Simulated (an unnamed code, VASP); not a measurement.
# CuF2: VASP beside the unnamed code, part 2 of 2

Wanted: the spread between two codes on one cell, functional and k mesh. The two relaxations start from unlike cells of this crystal (the structure described is the unnamed code's start), so only their ends are compared.

VASP 6.6.1 and the unnamed code.

So far: The structure; the unnamed code: relaxation of cell and atoms, BLYP.

**3. VASP: relaxation of cell and atoms, BLYP**

Level of this step: BLYP, spin-polarised from an antiferromagnetic start; plane waves and PAW (Cu, F) (VASP).

Its own start cell and the same functional (in two slightly different forms), mesh and smearing now go to VASP, with its own data sets.

Lines of VASP's logs that name or quote its potential files are left out.

Input file INCAR:

```
SYSTEM = CuF2
PREC = Accurate
ENCUT = 600
EDIFF = 1E-07
NELM = 200
ISMEAR = 0
SIGMA = 0.01
LREAL = .FALSE.
ALGO = Normal
GGA = B5
ALDAX = 1
AGGAX = 1
AGGAC = 1
ALDAC = 0
NBANDS = 34
ISPIN = 2
MAGMOM = 0.62 -0.62 0 -0 0 -0
LASPH = .TRUE.
LMAXMIX = 4
LORBIT = 11
LWAVE = .FALSE.
LCHARG = .FALSE.
ISIF = 3
IBRION = 2
NSW = 80
EDIFFG = -0.005
GGA_COMPAT = .FALSE.
NELMIN = 4
KPAR = 2
```

Input file POSCAR:

```
CuF2
1.0
    3.4989480341      0.0000000000      0.0976337610
    0.0000000000      4.6686662338      0.0000000000
   -2.8038205616      0.0000000000      4.6306017285
Cu F
2 4
Direct
    0.0000000461      0.0000000000      0.0000000548
    0.0000000461      0.5000000000      0.5000000548
    0.2335454004      0.2936724872      0.2919585037
    0.7664546917      0.7936724872      0.2080416061
    0.7664546917      0.7063275128      0.7080416061
    0.2335454004      0.2063275128      0.7919585037
```

Input file KPOINTS:

```
Automatic mesh
0
Gamma
10 6 6
0 0 0
```

Potentials, in the order of the species: Cu and F (PBE family, release 64).

Run with:

```bash
$ mpirun -np 2 vasp_std
```

Numbers of over 12 decimals in the logs are rounded to 6 here.

The program printed:

```text
[banner, memory and clock lines left out]
running    2 mpi-ranks, on    1 nodes
 distrk:  each k-point on    1 cores,    2 groups
 distr:  one band on    1 cores,    1 groups

 POSCAR found type information on POSCAR CuF
 POSCAR found :  2 types and       6 ions
|                                                                             |
|               ----> ADVICE to this user running VASP <----                  |
|                                                                             |
|     You enforced a specific xc type in the INCAR file but a different       |
|     [... a line on the potential file left out ...]
|     I HOPE YOU KNOW WHAT YOU ARE DOING!                                     |
|                                                                             |

 LDA part: xc-table for (Slater(with rela. corr.)+VWN5), standard interpolation
 POSCAR, INCAR and KPOINTS ok, starting setup
 FFT: planning ... GRIDC
 FFT: planning ... GRID_SOFT
 FFT: planning ... GRID
 WAVECAR not read
 entering main loop
       N       E                     dE             d eps       ncg     rms          rms(c)
DAV:   1     0.669707104648E+03    0.66971E+03   -0.26647E+04 17730   0.223E+03
DAV:   2     0.722410505501E+02   -0.59747E+03   -0.54398E+03 18626   0.513E+02
DAV:   3    -0.249417617468E+02   -0.97183E+02   -0.93328E+02 20042   0.225E+02
DAV:   4    -0.295110507953E+02   -0.45693E+01   -0.45303E+01 24196   0.521E+01
DAV:   5    -0.295817206550E+02   -0.70670E-01   -0.70569E-01 21284   0.632E+00    0.172E+01
DAV:   6    -0.235830248332E+02    0.59987E+01   -0.40118E+01 23588   0.105E+02    0.868E+00
DAV:   7    -0.228670497097E+02    0.71598E+00   -0.51855E+00 22492   0.877E+01    0.339E+00
DAV:   8    -0.229104221214E+02   -0.43372E-01   -0.11564E+00 25776   0.906E+00    0.173E+00
DAV:   9    -0.228484127123E+02    0.62009E-01   -0.82539E-02 27834   0.112E+01    0.109E+00
DAV:  10    -0.228538142528E+02   -0.54015E-02   -0.40081E-02 26526   0.328E+00    0.477E-01
DAV:  11    -0.228525800079E+02    0.12342E-02   -0.79652E-03 27524   0.317E+00    0.132E-01
DAV:  12    -0.228528365013E+02   -0.25649E-03   -0.24243E-03 26356   0.724E-01    0.718E-02
DAV:  13    -0.228528787600E+02   -0.42259E-04   -0.45737E-04 25720   0.294E-01    0.338E-02
DAV:  14    -0.228528698129E+02    0.89471E-05   -0.33499E-05 26646   0.118E-01    0.180E-02
DAV:  15    -0.228528701274E+02   -0.31450E-06   -0.23002E-05 26816   0.521E-02    0.799E-03
DAV:  16    -0.228528700387E+02    0.88690E-07   -0.11601E-06 25464   0.344E-02    0.216E-03
DAV:  17    -0.228528701223E+02   -0.83654E-07   -0.76708E-07 23420   0.134E-02
   1 F= -.22852870E+02 E0= -.22852870E+02  d E =-.228529E+02  mag=     0.0000
 curvature:   0.00 expect dE= 0.000E+00 dE for cont linesearch  0.000E+00
 trial: gam= 0.00000 g(F)=  0.169E-05 g(S)=  0.416E-04 ort = 0.000E+00 (trialstep = 0.100E+01)
 search vector abs. value=  0.433E-04
 bond charge predicted
       N       E                     dE             d eps       ncg     rms          rms(c)
DAV:   1    -0.228534834355E+02   -0.61340E-03   -0.12174E-02 23240   0.151E+00    0.190E-01
DAV:   2    -0.228529061569E+02    0.57728E-03   -0.23044E-03 24084   0.753E-01    0.376E-02
DAV:   3    -0.228528843023E+02    0.21855E-04   -0.59526E-05 24456   0.148E-01    0.200E-02
DAV:   4    -0.228528790294E+02    0.52729E-05   -0.36037E-06 27308   0.528E-02    0.110E-02
DAV:   5    -0.228528760123E+02    0.30171E-05   -0.30451E-06 26178   0.336E-02    0.417E-03
DAV:   6    -0.228528759211E+02    0.91193E-07   -0.49937E-07 17206   0.212E-02
   2 F= -.22852876E+02 E0= -.22852876E+02  d E =-.579875E-05  mag=     0.0000
 trial-energy change:   -0.000006  1 .order   -0.000026   -0.000043   -0.000008
 step:   1.2348(harm=  1.2348)  dis= 0.00016  next Energy=   -22.852897 (dE=-0.267E-04)
 reached required accuracy - stopping structural energy minimisation
```

Hardware: 2 MPI ranks of AMD EPYC 9R45 (Zen 5), shared host.

OUTCAR, selected parts (step 3):

```text
ion  position               nearest neighbor table
   1  0.000  0.000  0.000-   5 1.94   3 1.94   6 1.94   4 1.94
   2  0.000  0.500  0.500-   4 1.94   6 1.94   3 1.94   5 1.94
   3  0.234  0.294  0.292-   1 1.94   2 1.94
   4  0.766  0.794  0.208-   2 1.94   1 1.94
   5  0.766  0.706  0.708-   1 1.94   2 1.94
   6  0.234  0.206  0.792-   2 1.94   1 1.94

  LATTYP: Found a simple monoclinic cell.
 ALAT       =     3.5003099429
 B/A-ratio  =     1.3337865246
 C/A-ratio  =     1.3653247648
 COS(beta)  =    -0.1729924274

 Subroutine GETGRP returns: Found  4 space group operations
 (whereof  2 operations were pure point group operations)

The static configuration has the point symmetry S_2 .
 The point group associated with its full space group is C_2h.

 Found    128 irreducible k-points:

   k-points           NKPTS =    128   k-points in BZ     NKDIM =    128   number of bands    NBANDS=     34

   dimension x,y,z NGX =    28 NGY =   40 NGZ =   48
   dimension x,y,z NGXF=    56 NGYF=   80 NGZF=   96

   ENCUT  =  600.0 eV  44.10 Ry    6.64 a.u.   6.99  9.32 10.81*2*pi/ulx,y,z

   NELECT =      50.0000    total number of electrons

 k-points in reciprocal lattice and weights: Automatic mesh
   0.00000000  0.00000000  0.00000000       0.003
   0.10000000  0.00000000  0.00000000       0.006
   0.20000000  0.00000000  0.00000000       0.006
   0.30000000  0.00000000 -0.00000000       0.006
   0.40000000  0.00000000  0.00000000       0.006
   0.50000000  0.00000000  0.00000000       0.003
   0.00000000  0.16666667  0.00000000       0.006
   0.10000000  0.16666667  0.00000000       0.011
   0.20000000  0.16666667  0.00000000       0.011
[...]
0.40000000  0.50000000  0.50000000       0.006
   0.50000000  0.50000000  0.50000000       0.003

 average (electrostatic) potential at core
       1 -70.1205       2 -70.1205       3 -77.9944       4 -77.9944       5 -77.9944
       6 -77.9944

 E-fermi :   0.5330

 spin component 1
 k-point     1 :       0.0000    0.0000    0.0000
  band No.  band energies     occupation
    ...
     21      -0.7448      1.00000
     22      -0.4693      1.00000
     23      -0.3239      1.00000
     24       0.0918      1.00000
     25       0.3761      1.00000
     26       1.6173      0.00000
     27       3.9509      0.00000
     28       9.2257      0.00000
     29       9.4397      0.00000
     30       9.8805      0.00000
    ...

 k-point     2 :       0.1000    0.0000    0.0000
  band No.  band energies     occupation
    ...
     21      -0.7022      1.00000
     22      -0.4083      1.00000
     23      -0.3386      1.00000
     24       0.0298      1.00000
     25       0.3042      1.00000
     26       1.6137      0.00000
     27       4.2235      0.00000
     28       9.4114      0.00000
     29       9.4281      0.00000
     30      10.1261      0.00000
    ...

 k-point     3 :       0.2000    0.0000    0.0000
  band No.  band energies     occupation
    ...
     21      -0.6248      1.00000
     22      -0.3982      1.00000
     23      -0.2735      1.00000
     24      -0.0860      1.00000
     25       0.1161      1.00000
     26       1.6098      0.00000
     27       4.9637      0.00000
     28       9.4048      0.00000
     29       9.8755      0.00000
     30      10.6910      0.00000
    ...

 k-point     4 :       0.3000    0.0000   -0.0000
  band No.  band energies     occupation
    ...
     21      -0.6029      1.00000
     22      -0.4761      1.00000
     23      -0.3314      1.00000
     24      -0.1233      1.00000
     25       0.0606      1.00000
     26       1.6151      0.00000
     27       5.9929      0.00000
     28       9.4330      0.00000
     29      10.0627      0.00000
     30      11.2555      0.00000
    ...

 k-point     5 :       0.4000    0.0000    0.0000
  band No.  band energies     occupation
    ...
     21      -0.7074      1.00000
     22      -0.4827      1.00000
     23      -0.4011      1.00000
     24      -0.2780      1.00000
     25       0.2413      1.00000
     26       1.6277      0.00000
     27       7.1106      0.00000
     28       9.4931      0.00000
     29       9.5891      0.00000
     30      10.5728      0.00000
    ...

 k-point     6 :       0.5000    0.0000    0.0000
  band No.  band energies     occupation
    ...
     21      -0.7310      1.00000
     22      -0.4885      1.00000
     23      -0.4386      1.00000
     24      -0.3073      1.00000
     25       0.3151      1.00000
     26       1.6348      0.00000
     27       7.8447      0.00000
     28       9.0172      0.00000
     29       9.5711      0.00000
     30      10.2303      0.00000
    ...

  Total       -0.0111013     -0.0023148     -0.0088317      0.0000000      0.0000000     -0.0120989
  in kB       -0.2314586     -0.0482622     -0.1841372      0.0000000      0.0000000     -0.2522572
  external PRESSURE =      -0.1546193 kB  Pullay stress =       0.0000000 kB

  energy-cutoff  :      600.00
  volume of cell :       76.84
      direct lattice vectors                 reciprocal lattice vectors
     3.497855686  0.000000000  0.097724163     0.281133493  0.000000000  0.170230289
     0.000000000  4.667249919  0.000000000     0.000000000  0.214258936  0.000000000
    -2.802778079  0.000000000  4.628757874    -0.005935401  0.000000000  0.212446711

 POSITION                                       TOTAL-FORCE (eV/Angst)
 -----------------------------------------------------------------------------------
      0.00000      0.00000      0.00000         0.000000      0.000000      0.000000
     -1.40139      2.33362      2.31438         0.000000      0.000000      0.000000
     -0.00135      1.37068      1.37410         0.004374      0.001980     -0.001310
      2.09782      3.70431      1.03801        -0.004374      0.001980      0.001310
      0.69643      3.29657      3.35239        -0.004374     -0.001980      0.001310
     -1.40274      0.96294      3.68847         0.004374     -0.001980     -0.001310
 -----------------------------------------------------------------------------------
    total drift:                               -0.000081     -0.000141     -0.000969

  FREE ENERGIE OF THE ION-ELECTRON SYSTEM (eV)
  ---------------------------------------------------
  free  energy   TOTEN  =       -22.8528759211 eV

  energy  without entropy=      -22.8528759211  energy(sigma->0) =      -22.85287592

 reached required accuracy - stopping structural energy minimisation

 total charge
# of ion       s       p       d       tot
------------------------------------------
    1        0.287   0.292   9.064   9.643
    2        0.287   0.292   9.064   9.643
    3        1.723   4.331   0.000   6.054
    4        1.723   4.331   0.000   6.054
    5        1.723   4.331   0.000   6.054
    6        1.723   4.331   0.000   6.054
--------------------------------------------------
tot          7.466  17.909  18.128  43.503

 magnetization (x)
# of ion       s       p       d       tot
------------------------------------------
    1       -0.006  -0.004   0.622   0.612
    2        0.006   0.004  -0.622  -0.612
    3        0.000   0.000   0.000   0.001
    4       -0.000  -0.000   0.000  -0.001
    5        0.000   0.000   0.000   0.001
    6       -0.000  -0.000   0.000  -0.001
--------------------------------------------------
tot          0.000   0.000   0.000   0.000

[... 1 further part left out ...]
```

CONTCAR:

```
CuF2
   1.00000000000000
     3.4978556860497538    0.0000000000000000    0.0977241632257736
     0.0000000000000000    4.6672499189753633    0.0000000000000000
    -2.8027780787369485    0.0000000000000000    4.6287578740602138
  Cu              F
     2     4
Direct
     0.0000000460999985    0.0000000000000000    0.0000000547999974
     0.0000000460999985    0.5000000000000000    0.5000000547999974
     0.2335321697640880    0.2936809326579943    0.2919300086664766
     0.7664679223359072    0.7936809326579943    0.2080701011335218
     0.7664679223359072    0.7063190673420057    0.7080701011335218
     0.2335321697640880    0.2063190673420057    0.7919300086664767
```

The magnetic state follows from one typed start and may not be the lowest. The gap is read on the k-mesh alone, so it is an upper bound where the band edges lie off the mesh. The run keeps the 4 symmetry operations of its start, so it cannot find a distortion of lower symmetry.

**4. Side by side**

Known differences besides the potentials themselves: VASP starts from the moments at which the unnamed code ended; the data sets hold 66 valence electrons in the unnamed code (on its default PAW (the set named soft_2) files) and 50 in VASP; the cutoff is 420 eV in the unnamed code and 600 eV in VASP; the unnamed code makes its cores anew for this functional, VASP keeps those of its PBE data sets; VASP's log shows a relativistic correction to its local exchange, the unnamed code's none; the unnamed code adds a Pulay correction to the stress that steers its cell, VASP none; site moments are counted in spheres of each program's own size. Total energies have different zeros and are not compared.

The two programs side by side:

| quantity | unnamed code | VASP | difference |
| --- | --- | --- | --- |
| volume (Å³) | 77.87 | 76.84 | +1.33 % |
| edge a after relaxation, in the typed setting (Å) | 3.545 | 3.499 | +1.31 % |
| edge b after relaxation, in the typed setting (Å) | 4.666 | 4.667 | -0.03 % |
| edge c after relaxation, in the typed setting (Å) | 5.389 | 5.411 | -0.40 % |
| moment on Cu1 (μB) | 0.62 | 0.61 | +0.01 |
| moment on Cu2 (μB) | -0.62 | -0.61 | -0.01 |

**5. Outcome**

```yaml
difference_in_volume_relaxation_of_cell_and_atoms_blyp: 1.3 %
```

What this shows: The difference in volume is 1.3 % (relaxation of cell and atoms, BLYP), beyond the 1.2 % picked in this series as the mark of a large difference, as far as the stopping tolerances let one tell. The data sets hold unlike numbers of valence electrons (66 in the unnamed code and 50 in VASP), so part of the differences may come from the potentials. What causes the difference of the relaxation of cell and atoms, BLYP pair stays open here. Such differences can come from data sets, numerical settings and the points named under the comparisons, not from the functional's error against experiment.

[Lines on the potential files, build, host, timing and source positions are cut from VASP's logs without a mark.]

[Logs are printed without paths, hosts, clocks, repeated set-up lines and the standing remarks that a program may print on its own settings, such as how far it seeks lower states.]

[Hosts, paths, dates, database ids (printed as entryN), source tags and the programs' standing remarks are cut or masked in the printed files.]

[VASP runs that did not converge can be left out without a line of their own.]
